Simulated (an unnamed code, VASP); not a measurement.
# La2WO6 (P2_12_12_1): VASP beside the unnamed code

Wanted: the spread between two codes on one cell, functional and k mesh. Of the first pair: The structure shown is the start of the unnamed-code relaxation below; VASP solves that cell, so the two are compared at the walk's first step.

Main program and level: unnamed code; plane waves, with VASP 6.6.1 beside it; PBEsol.

## (1) The structure

It takes space group P2_12_12_1 (No. 19, orthorhombic). Conventional cell: a = 5.474 Å, b = 9.417 Å, c = 10.370 Å, α = 90.00°, β = 90.00°, γ = 90.00°. Nearest to La lie 7 O at 2.36 to 2.69 Å. Nearest to La lie 7 O at 2.45 to 2.53 Å. W has 6 O at 1.87 to 2.01 Å nearest. Nearest to O lie 1 W at 1.95 Å and 2 La at 2.36 to 2.39 Å. O has 1 W at 1.87 Å and 2 La at 2.48 to 2.49 Å nearest. Nearest to O lie 1 W at 1.91 Å and 2 La at 2.46 to 2.59 Å. Farther neighbours and most contacts between anions are not listed.

## (2) the unnamed code: relaxation, PBEsol

The unnamed code runs on its PAW soft_1 files.

The two programs are compared at the cell with which this relaxation starts, whose forces are those of its first step.

Input file input.yaml:

```yaml
crystal:
  lattice:
    - [5.47442, 0.0, 0.0]
    - [0.0, 9.4166473, 0.0]
    - [0.0, 0.0, 10.3703656]
  atoms:
    - { symbol: La, position: [0.02747875, 0.39499466, 0.04118531] }
    - { symbol: La, position: [0.02488092, 0.280203, 0.63448282] }
    - { symbol: La, position: [0.47511908, 0.719797, 0.13448282] }
    - { symbol: La, position: [0.47252125, 0.60500534, 0.54118531] }
    - { symbol: La, position: [0.52747875, 0.10500534, 0.95881469] }
    - { symbol: La, position: [0.52488092, 0.219797, 0.36551718] }
    - { symbol: La, position: [0.97511908, 0.780203, 0.86551718] }
    - { symbol: La, position: [0.97252125, 0.89499466, 0.45881469] }
    - { symbol: W, position: [0.04175286, 0.00346821, 0.14482443] }
    - { symbol: W, position: [0.45824714, 0.99653179, 0.64482443] }
    - { symbol: W, position: [0.54175286, 0.49653179, 0.85517557] }
    - { symbol: W, position: [0.95824714, 0.50346821, 0.35517557] }
    - { symbol: O, position: [0.0656447, 0.64773116, 0.47816665] }
    - { symbol: O, position: [0.17137203, 0.54914592, 0.22095177] }
    - { symbol: O, position: [0.2016822, 0.86376174, 0.67560926] }
    - { symbol: O, position: [0.18200047, 0.86520385, 0.25564184] }
    - { symbol: O, position: [0.21572353, 0.38969165, 0.4384203] }
    - { symbol: O, position: [0.24750231, 0.08860618, 0.51027159] }
    - { symbol: O, position: [0.25249769, 0.91139382, 0.01027159] }
    - { symbol: O, position: [0.28427647, 0.61030835, 0.9384203] }
    - { symbol: O, position: [0.31799953, 0.13479615, 0.75564184] }
    - { symbol: O, position: [0.2983178, 0.13623826, 0.17560926] }
    - { symbol: O, position: [0.32862797, 0.45085408, 0.72095177] }
    - { symbol: O, position: [0.4343553, 0.35226884, 0.97816665] }
    - { symbol: O, position: [0.5656447, 0.85226884, 0.52183335] }
    - { symbol: O, position: [0.67137203, 0.95085408, 0.77904823] }
    - { symbol: O, position: [0.7016822, 0.63623826, 0.32439074] }
    - { symbol: O, position: [0.68200047, 0.63479615, 0.74435816] }
    - { symbol: O, position: [0.71572353, 0.11030835, 0.5615797] }
    - { symbol: O, position: [0.74750231, 0.41139382, 0.48972841] }
    - { symbol: O, position: [0.75249769, 0.58860618, 0.98972841] }
    - { symbol: O, position: [0.78427647, 0.88969165, 0.0615797] }
    - { symbol: O, position: [0.81799953, 0.36520385, 0.24435816] }
    - { symbol: O, position: [0.7983178, 0.36376174, 0.82439074] }
    - { symbol: O, position: [0.82862797, 0.04914592, 0.27904823] }
    - { symbol: O, position: [0.9343553, 0.14773116, 0.02183335] }
basis:
  ecutwfc: 420
  xc_grid: 2
hamiltonian:
  xc: pbesol
  pseudopotentials: { kind: paw, paw: { folder: soft_1 }, xc_functional: pbe }
kpoints:
  mp_grid: { grid: [5, 3, 3] }
scf:
  occupations: { method: fermi_dirac, width: 0.01 }
  max_iter: 150
output:
  forces: true
  stress: true
relax:
  f_tol: 0.01
  max_steps: 60
  cell: {}
checkpoint:
  write: "../pbesol.run"
  compress: false
  write_wavefunctions: false
  write_every: 100000
```

Launch:

```sh
dft run input.yaml --threads 4 --pin off --max-ram 6594MiB --backend cpu --events-out ev --progress --plain --runs-dir out
```

Numbers of over 12 decimals in the logs are rounded to 6 here.

The log of the run:

```text
Engine: dft, aarch64-unknown-linux-gnu
Pseudopotentials: kind: paw
Pseudopotential: La, paw, valence charge 11, recommended cutoff 420 eV (normal), soft_1/La.paw
Pseudopotential: W, paw, valence charge 14, recommended cutoff 420 eV (normal), soft_1/W.paw
Pseudopotential: O, paw, valence charge 6, recommended cutoff 420 eV (normal), soft_1/O.paw
Functional definition: PBEsol
  exchange = pbesol_x
  correlation = pbesol_c
Crystal: 36 atoms, lattice volume = 534.599 Å³
Basis set: ecut = 420 eV, 10447 PW (Γ), exchange–correlation on 80×128×144 points (8 copies of the dense FFT grid, shifted against one another)
Bands: 180, of which v1, the nominal top of the filled ones, is band 144 counted from 1 (143 counted from 0)
Symmetry: 4 space group operations
Space group: P212121 (ITA 19), of the structure as read, at distance tolerance 8.1e-5 Å
k-points: 12 of 45 (time reversal used)
Non-local potential: La, projectors of the file, l = 0: 3, l = 1: 2, l = 2: 2, l = 3: 3
Non-local potential: W, projectors of the file, l = 0: 3, l = 1: 2, l = 2: 2, l = 3: 1
Non-local potential: O, projectors of the file, l = 0: 2, l = 1: 2, l = 2: 1
PAW form: soft (Blöchl's): semilocal exchange-correlation on the pseudo side does not see the compensation charge
PAW frozen core: La, regenerated for the run's functional, and the local potential with it (the file was generated under x = pbe(κ = 0.804, μ = 0.219515), c = pbe(β = 0.066725))
PAW frozen core: W, regenerated for the run's functional, and the local potential with it (the file was generated under x = pbe(κ = 0.804, μ = 0.219515), c = pbe(β = 0.066725))
PAW frozen core: O, regenerated for the run's functional, and the local potential with it (the file was generated under x = pbe(κ = 0.804, μ = 0.219515), c = pbe(β = 0.066725))
PAW one-centre angular grid: La, 590 points (default); XC on 64 Gauss nodes
PAW one-centre angular grid: W, 590 points (default); XC on 64 Gauss nodes
PAW one-centre angular grid: O, 110 points (default); XC on 64 Gauss nodes
Initial density: superposition of atomic densities (chi_scale 0.1, normalization cell, long waves kept (reshape's long-wave potential 0.02 eV rms))
Initial wavefunctions: pseudopotential atomic-orbital guess
Functional: x = pbesol(κ = 0.804, μ = 0.123457), c = pbesol(β = 0.046)
SCF iter   1: F=—  HF=-103854.546316 eV  |F-HF|=—  |Δ(HF+E_count)|=         —  Δρ=8.08e-2  dr2=9.29e1  ethr=3.10e-3  ⟨swp⟩=4.1  Hψ=7276  notcnv=0
preconditioner: auto → Resta (q_TF=auto, 2.461 Å⁻¹)  ε∞=7.2  [insulator: Δε(μ)=2.183 eV  Ē_g=9.960 eV  σ=0.010 eV  W_gap=1.00  n_scr=130 (ndim 8)  ℏωp=24.9 eV  f_vac=0.000  D(μ)=0.00/eV (n_scr^D=0)  ε∞_Penn≈7.2]
SCF iter   2: F=—  HF=-103835.604440 eV  |F-HF|=—  |Δ(HF+E_count)|=    1.89e1  Δρ=3.86e-2  dr2=1.54e1  ethr=3.10e-3  ⟨swp⟩=6.3  Hψ=6310  notcnv=0  defer=140
SCF iter   3: F=—  HF=-103832.399562 eV  |F-HF|=—  |Δ(HF+E_count)|=    3.20e0  Δρ=1.26e-2  dr2=1.59e0  ethr=3.10e-3  ⟨swp⟩=9.5  Hψ=8298  notcnv=0  defer=408
SCF iter   4: F=—  HF=-103832.065377 eV  |F-HF|=—  |Δ(HF+E_count)|=   3.34e-1  Δρ=6.04e-3  dr2=3.68e-1  ethr=5.52e-4  ⟨swp⟩=8.5  Hψ=4424  notcnv=0  defer=380
SCF iter   5: F=—  HF=-103832.048000 eV  |F-HF|=—  |Δ(HF+E_count)|=   1.74e-2  Δρ=2.57e-3  dr2=4.20e-2  ethr=1.28e-4  ⟨swp⟩=5.7  Hψ=4095  notcnv=0  defer=382
SCF iter   6: F=—  HF=-103832.057111 eV  |F-HF|=—  |Δ(HF+E_count)|=   9.11e-3  Δρ=1.21e-3  dr2=1.05e-2  ethr=1.46e-5  ⟨swp⟩=5.4  Hψ=3471  notcnv=0  defer=392
SCF iter   7: F=—  HF=-103832.059968 eV  |F-HF|=—  |Δ(HF+E_count)|=   2.86e-3  Δρ=4.80e-4  dr2=1.74e-3  ethr=3.63e-6  ⟨swp⟩=3.7  Hψ=2842  notcnv=0  defer=363
SCF iter   8: F=—  HF=-103832.060329 eV  |F-HF|=—  |Δ(HF+E_count)|=   3.61e-4  Δρ=1.81e-4  dr2=1.95e-4  ethr=6.05e-7  ⟨swp⟩=2.8  Hψ=2785  notcnv=0  defer=357
SCF iter   9: F=—  HF=-103832.060463 eV  |F-HF|=—  |Δ(HF+E_count)|=   1.33e-4  Δρ=4.80e-5  dr2=1.98e-5  ethr=6.78e-8  ⟨swp⟩=2.2  Hψ=3038  notcnv=0  defer=356
SCF iter  10: F=—  HF=-103832.061017 eV  |F-HF|=—  |Δ(HF+E_count)|=   5.54e-4  Δρ=3.99e-5  dr2=7.44e-6  ethr=6.86e-9  ⟨swp⟩=2.1  Hψ=3568  notcnv=0  defer=355
SCF iter  11: F=—  HF=-103832.061016 eV  |F-HF|=—  |Δ(HF+E_count)|=   1.11e-7  Δρ=7.65e-6  dr2=4.14e-7  ethr=2.58e-9  ⟨swp⟩=2.0  Hψ=3117  notcnv=0  defer=355
SCF iter  12: F=-103832.061017 eV  HF=-103832.061017 eV  |F-HF|=2.21e-8  |Δ(HF+E_count)|=   3.00e-7  Δρ=3.73e-6  dr2=9.14e-8  ethr=3.47e-11  ⟨swp⟩=4.1  Hψ=7201  notcnv=0
SCF 1 converged in 12 iterations: F = -103832.061017 eV  dr2 = 9.14e-8
  greatest PAW one-centre occupation: 1.000 electrons in one spin orbital (limit 2), on the W atom at site 11 (counted from 0), in its partial waves of l = 0
[...]
relax step   9: F+E_penalty+E_count = -103832.15480856 eV  Δ(F+E_penalty+E_count) = -7.134e-4 eV  max|allowed force component| = 1.296e-3 eV/Å  Δτ_max = 0.0017 Å  P = -0.002 GPa  Ω = 524.667 Å³  energy of the carried Pulay correction = +6.470e-4 eV  (7 SCF iters, dr2 threshold 1.33e-8 eV, accepted)
iter 1 solved again at ethr=1.07e-7 eV; its pass at ethr=3.10e-3 eV (dr2=3.07e-4 eV) is discarded
SCF iter   1: F=—  HF=-103832.153724 eV  |F-HF|=—  |Δ(HF+E_count)|=         —  Δρ=3.95e-6  dr2=1.51e-8  ethr=1.07e-7  ⟨swp⟩=8.4  Hψ=17096  notcnv=0  defer=1
[...]
basis re-selected at this cell: Δ(F+E_penalty+E_count) = +5.818e-4 eV, ΔP = -0.001 GPa vs the last step (what re-selecting the basis moved, of the pressure what is left beyond the Pulay correction that the steps carried, after the strain that the cell walked since its last selection, with what the two solves' SCF thresholds leave and, on support functions, any second-order correction that the steps lacked; it is no m [...]
SCF converged after 4 iterations
Free energy (F): -103832.154227 eV
Harris-Foulkes:  -103832.154227 eV  (|F-HF|=2.33e-10)
Internal energy: -103832.154227 eV  (E = F + TS)
E sigma→0 (E₀):  -103832.154227 eV
Fermi energy:    10.367871 eV
--- Per-component energies (eV) ---
  E_band       = -1219.138244
  E_kinetic    = 7200.742298
  E_local      = -16515.865225  (includes V_loc(G=0)·N_el)
  E_nonlocal   = 1882.784429
  E_hartree    = 6382.230967
  E_xc         = -3898.224729
  E_vxc        = -4262.186671  (∫ρ·V_xc dr)
  E_paw        = -80200.169707  (= ΣΔE_a)
  E_vpaw       = -2289.093963  (= ΣTr[D̂ρ^β])
  E_aug_tail   = 0.018913  (compensation charges beyond the density's cutoff)
  E_ewald      = -18686.757803
  E_core_change = 3.086630  (= ΣΔE_core)
  E_smearing   = -0.000000  (= −TS)
  E_closure    = -0.000000  (closes the sum)
  Σ components = -103832.154227   (vs F -103832.154227, Δ=0.00e0)
--- Forces (eV/Å), atoms counted from 1 ---
  atom   1  La     0.00001372     0.00067328     0.00058020
  atom   2  La    -0.00047775    -0.00077373    -0.00129480
  atom   3  La     0.00047775     0.00077373    -0.00129480
  atom   4  La    -0.00001372    -0.00067328     0.00058020
  atom   5  La     0.00001372    -0.00067328    -0.00058020
  atom   6  La    -0.00047775     0.00077373     0.00129480
  atom   7  La     0.00047775    -0.00077373     0.00129480
  atom   8  La    -0.00001372     0.00067328    -0.00058020
  atom   9  W     -0.00120897    -0.00128608    -0.00093528
  atom  10  W      0.00120897     0.00128608    -0.00093528
  atom  11  W     -0.00120897     0.00128608     0.00093528
  atom  12  W      0.00120897    -0.00128608     0.00093528
  atom  13  O     -0.00035415     0.00040797    -0.00039969
  atom  14  O     -0.00013221    -0.00008119    -0.00045889
  atom  15  O      0.00003429    -0.00014944    -0.00040048
  atom  16  O     -0.00000263    -0.00019981     0.00022890
  atom  17  O      0.00005899     0.00071214    -0.00011596
  atom  18  O     -0.00044238    -0.00047158     0.00041600
  atom  19  O      0.00044238     0.00047158     0.00041600
  atom  20  O     -0.00005899    -0.00071214    -0.00011596
  atom  21  O      0.00000263     0.00019981     0.00022890
  atom  22  O     -0.00003429     0.00014944    -0.00040048
  atom  23  O      0.00013221     0.00008119    -0.00045889
  atom  24  O      0.00035415    -0.00040797    -0.00039969
[...]
atom  29  O      0.00005899    -0.00071214     0.00011596
  atom  30  O     -0.00044238     0.00047158    -0.00041600
  atom  31  O      0.00044238    -0.00047158    -0.00041600
  atom  32  O     -0.00005899     0.00071214     0.00011596
  atom  33  O      0.00000263    -0.00019981    -0.00022890
  atom  34  O     -0.00003429    -0.00014944     0.00040048
  atom  35  O      0.00013221    -0.00008119     0.00045889
  atom  36  O      0.00035415     0.00040797     0.00039969
  max |Σ_I F_I| component: 5.91e-18 eV/Å
--- Stress (GPa, compression-positive) ---
       -0.003666       0.000000       0.000000
        0.000000      -0.005011       0.000000
        0.000000       0.000000      -0.000830
  P = ⅓ Tr σ = -0.0032 GPa (-0.032 kbar)
--- Relaxed structure (8 steps of the walk, 7 accepted, 2 SCFs on fresh bases) ---
  F+E_penalty+E_count = -103832.15422675 eV   max|allowed force component| = 1.295e-3 eV/Å   (the final SCF, on the basis selected at the relaxed cell)
  cell:  # Å, volume = 524.6674 Å³
    - [5.438519, 0, 0]
    - [0, 9.369887, -6.3435928144302575e-18]
    - [0, -6.986072070807486e-18, 10.296012]
  atoms:
    - { symbol: La, position: [0.027748, 0.395756, 0.040809] }
    - { symbol: La, position: [0.026302, 0.279788, 0.633715] }
    - { symbol: La, position: [0.473698, 0.720212, 0.133715] }
    - { symbol: La, position: [0.472252, 0.604244, 0.540809] }
    - { symbol: La, position: [0.527748, 0.104244, 0.959191] }
    - { symbol: La, position: [0.526302, 0.220212, 0.366285] }
    - { symbol: La, position: [0.973698, 0.779788, 0.866285] }
    - { symbol: La, position: [0.972252, 0.895756, 0.459191] }
    - { symbol: W, position: [0.041709, 0.00340456, 0.144904] }
    - { symbol: W, position: [0.458291, 0.996595, 0.644904] }
    - { symbol: W, position: [0.541709, 0.496595, 0.855096] }
    - { symbol: W, position: [0.958291, 0.503405, 0.355096] }
    - { symbol: O, position: [0.065098, 0.648288, 0.478502] }
    - { symbol: O, position: [0.172551, 0.549057, 0.220676] }
    - { symbol: O, position: [0.199461, 0.865152, 0.675843] }
    - { symbol: O, position: [0.179883, 0.863769, 0.255723] }
    - { symbol: O, position: [0.217666, 0.390055, 0.439709] }
    - { symbol: O, position: [0.247311, 0.089672, 0.509661] }
    - { symbol: O, position: [0.252689, 0.910328, 0.0096605] }
    - { symbol: O, position: [0.282334, 0.609945, 0.939709] }
    - { symbol: O, position: [0.320117, 0.136231, 0.755723] }
    - { symbol: O, position: [0.300539, 0.134848, 0.175843] }
    - { symbol: O, position: [0.327449, 0.450943, 0.720676] }
    - { symbol: O, position: [0.434902, 0.351712, 0.978502] }
    - { symbol: O, position: [0.565098, 0.851712, 0.521498] }
    - { symbol: O, position: [0.672551, 0.950943, 0.779324] }
    - { symbol: O, position: [0.699461, 0.634848, 0.324157] }
    - { symbol: O, position: [0.679883, 0.636231, 0.744277] }
    - { symbol: O, position: [0.717666, 0.109945, 0.560291] }
    - { symbol: O, position: [0.747311, 0.410328, 0.490339] }
    - { symbol: O, position: [0.752689, 0.589672, 0.990339] }
    - { symbol: O, position: [0.782334, 0.890055, 0.060291] }
    - { symbol: O, position: [0.820117, 0.363769, 0.244277] }
    - { symbol: O, position: [0.800539, 0.365152, 0.824157] }
    - { symbol: O, position: [0.827449, 0.049057, 0.279324] }
    - { symbol: O, position: [0.934902, 0.148288, 0.021498] }
```

Run time: 8.2 min. Hardware: 4 threads of Arm Neoverse V1, shared host; peak memory 2.5 GiB.

## (3) VASP: single point, PBEsol, start cell, pair 1

The same cell, functional, mesh and smearing now go to VASP, with its own data sets.

Lines of VASP's logs that name or quote its potential files are left out.

Input file INCAR:

```
SYSTEM = La2WO6
PREC = Accurate
ENCUT = 520
EDIFF = 1E-06
NELM = 200
ISMEAR = -1
SIGMA = 0.01
LREAL = Auto
ALGO = Normal
GGA = PS
NBANDS = 156
LASPH = .TRUE.
LORBIT = 11
LWAVE = .FALSE.
LCHARG = .FALSE.
ISIF = 2
GGA_COMPAT = .FALSE.
EFERMI = MIDGAP
LMAXMIX = 6
KPAR = 4
```

Input file POSCAR:

```
La2WO6
1.0
    5.4744200000      0.0000000000      0.0000000000
    0.0000000000      9.4166470000      0.0000000000
    0.0000000000      0.0000000000     10.3703660000
La W O
8 4 24
Direct
    0.0274787101      0.3949946568      0.0411852870
    0.0248809920      0.2802030011      0.6344827656
    0.4751190080      0.7197969988      0.1344827656
    0.4725212899      0.6050053431      0.5411852870
    0.5274787101      0.1050053431      0.9588146166
    0.5248809920      0.2197969988      0.3655171380
    0.9751190080      0.7802030011      0.8655171380
    0.9725212899      0.8949946568      0.4588146166
    0.0417529163      0.0034682196      0.1448243726
    0.4582470837      0.9965317804      0.6448243726
    0.5417529163      0.4965317804      0.8551755309
    0.9582470837      0.5034682196      0.3551755309
    0.0656447624      0.6477311669      0.4781665855
    0.1713719444      0.5491458903      0.2209517244
    0.2016821873      0.8637617509      0.6756092070
    0.1820004676      0.8652038512      0.2556417970
    0.2157234922      0.3896916545      0.4384202544
    0.2475023838      0.0886061674      0.5102715517
    0.2524976162      0.9113938326      0.0102715517
    0.2842765078      0.6103083454      0.9384202544
    0.3179995324      0.1347961487      0.7556417970
    0.2983178127      0.1362382491      0.1756092070
    0.3286280556      0.4508541097      0.7209517244
    0.4343552376      0.3522688330      0.9781665855
    0.5656447624      0.8522688330      0.5218333181
    0.6713719444      0.9508541097      0.7790481792
    0.7016821873      0.6362382491      0.3243906965
    0.6820004676      0.6347961487      0.7443581066
    0.7157234922      0.1103083454      0.5615796492
    0.7475023838      0.4113938326      0.4897283519
    0.7524976162      0.5886061674      0.9897283519
    0.7842765078      0.8896916545      0.0615796492
    0.8179995324      0.3652038512      0.2443581066
    0.7983178127      0.3637617509      0.8243906965
    0.8286280556      0.0491458903      0.2790481792
    0.9343552376      0.1477311669      0.0218333181
```

Input file KPOINTS:

```
Automatic mesh
0
Gamma
5 3 3
0 0 0
```

PAW data sets: La, W and O (PBE family, release 64).

Launch:

```sh
mpirun -np 4 vasp_std
```

The log of the run:

```text
[banner, memory and clock lines left out]
running    4 mpi-ranks, on    1 nodes
[...]
|                                                                             |
|               ----> ADVICE to this user running VASP <----                  |
|                                                                             |
|     You enforced a specific xc type in the INCAR file but a different       |
|     [... a line on the potential file left out ...]
|     I HOPE YOU KNOW WHAT YOU ARE DOING!                                     |
|                                                                             |

 LDA part: xc-table for (Slater+PW92), standard interpolation
 POSCAR, INCAR and KPOINTS ok, starting setup
[...]
entering main loop
       N       E                     dE             d eps       ncg     rms          rms(c)
DAV:   1     0.428127800928E+04    0.42813E+04   -0.92264E+04  4028   0.243E+03
DAV:   2     0.153960185113E+04   -0.27417E+04   -0.25526E+04  4304   0.659E+02
DAV:   3     0.374226029535E+03   -0.11654E+04   -0.10612E+04  4352   0.324E+02
DAV:   4    -0.225845969148E+03   -0.60007E+03   -0.56943E+03  5968   0.185E+02
[...]
DAV:  20    -0.333333753217E+03   -0.34715E-05   -0.20061E-05  4088   0.181E-02    0.458E-03
DAV:  21    -0.333333754262E+03   -0.10456E-05   -0.61825E-06  3160   0.117E-02    0.245E-03
DAV:  22    -0.333333755088E+03   -0.82527E-06   -0.40222E-06  2960   0.101E-02
   1 F= -.33333376E+03 E0= -.33333376E+03  d E =0.000000E+00
```

Hardware: 4 MPI ranks of Intel Xeon Platinum 8488C (Sapphire Rapids), shared host.

OUTCAR, selected parts (step 3):

```text
  Total       -7.4578508     -7.0183375     -7.5445378      0.0000000      0.0000000      0.0000000
  in kB      -22.3509397    -21.0337325    -22.6107377      0.0000000      0.0000000      0.0000000
  external PRESSURE =     -21.9984700 kB  Pullay stress =       0.0000000 kB

 POSITION                                       TOTAL-FORCE (eV/Angst)
 -----------------------------------------------------------------------------------
      0.15043      3.71953      0.42711        -0.020776      0.068887      0.012810
      0.13621      2.63857      6.57982         0.050127     -0.021047     -0.119549
      2.60100      6.77807      1.39464        -0.050127      0.021047     -0.119549
      2.58678      5.69712      5.61229         0.020776     -0.068887      0.012810
      2.88764      0.98880      9.94326        -0.020776     -0.068887     -0.012810
      2.87342      2.06975      3.79055         0.050127      0.021047      0.119549
      5.33821      7.34690      8.97573        -0.050127     -0.021047      0.119549
      5.32399      8.42785      4.75808         0.020776      0.068887     -0.012810
      0.22857      0.03266      1.50188         0.028676     -0.037564     -0.042536
      2.50864      9.38399      6.68706        -0.028676      0.037564     -0.042536
      2.96578      4.67566      8.86848         0.028676      0.037564      0.042536
      5.24585      4.74098      3.68330        -0.028676     -0.037564      0.042536
      0.35937      6.09946      4.95876         0.114020      0.143851      0.044115
      0.93816      5.17111      2.29135         0.107243      0.044749     -0.171436
[...]
-----------------------------------------------------------------------------------
    total drift:                                0.000000      0.000011      0.009629

  FREE ENERGIE OF THE ION-ELECTRON SYSTEM (eV)
  ---------------------------------------------------
  free  energy   TOTEN  =      -333.3337550875 eV

  energy  without entropy=     -333.3337550875  energy(sigma->0) =     -333.33375509

[... 3 further parts left out ...]
[key lines of the parts left out:]
E-fermi :   5.5875
```

This run has no spin polarisation, so a moment on W, if there is one, isn't seen.

(Part 1 of 2 ends here.)

[Lines on the potential files, build, host, timing and source positions are cut from VASP's logs without a mark.]

[Logs are printed without paths, hosts, clocks, repeated set-up lines and the standing remarks that a program may print on its own settings, such as how far it seeks lower states.]

[Hosts, paths, dates, database ids (printed as entryN), source tags and the programs' standing remarks are cut or masked in the printed files.]

[VASP runs that did not converge can be left out without a line of their own.]
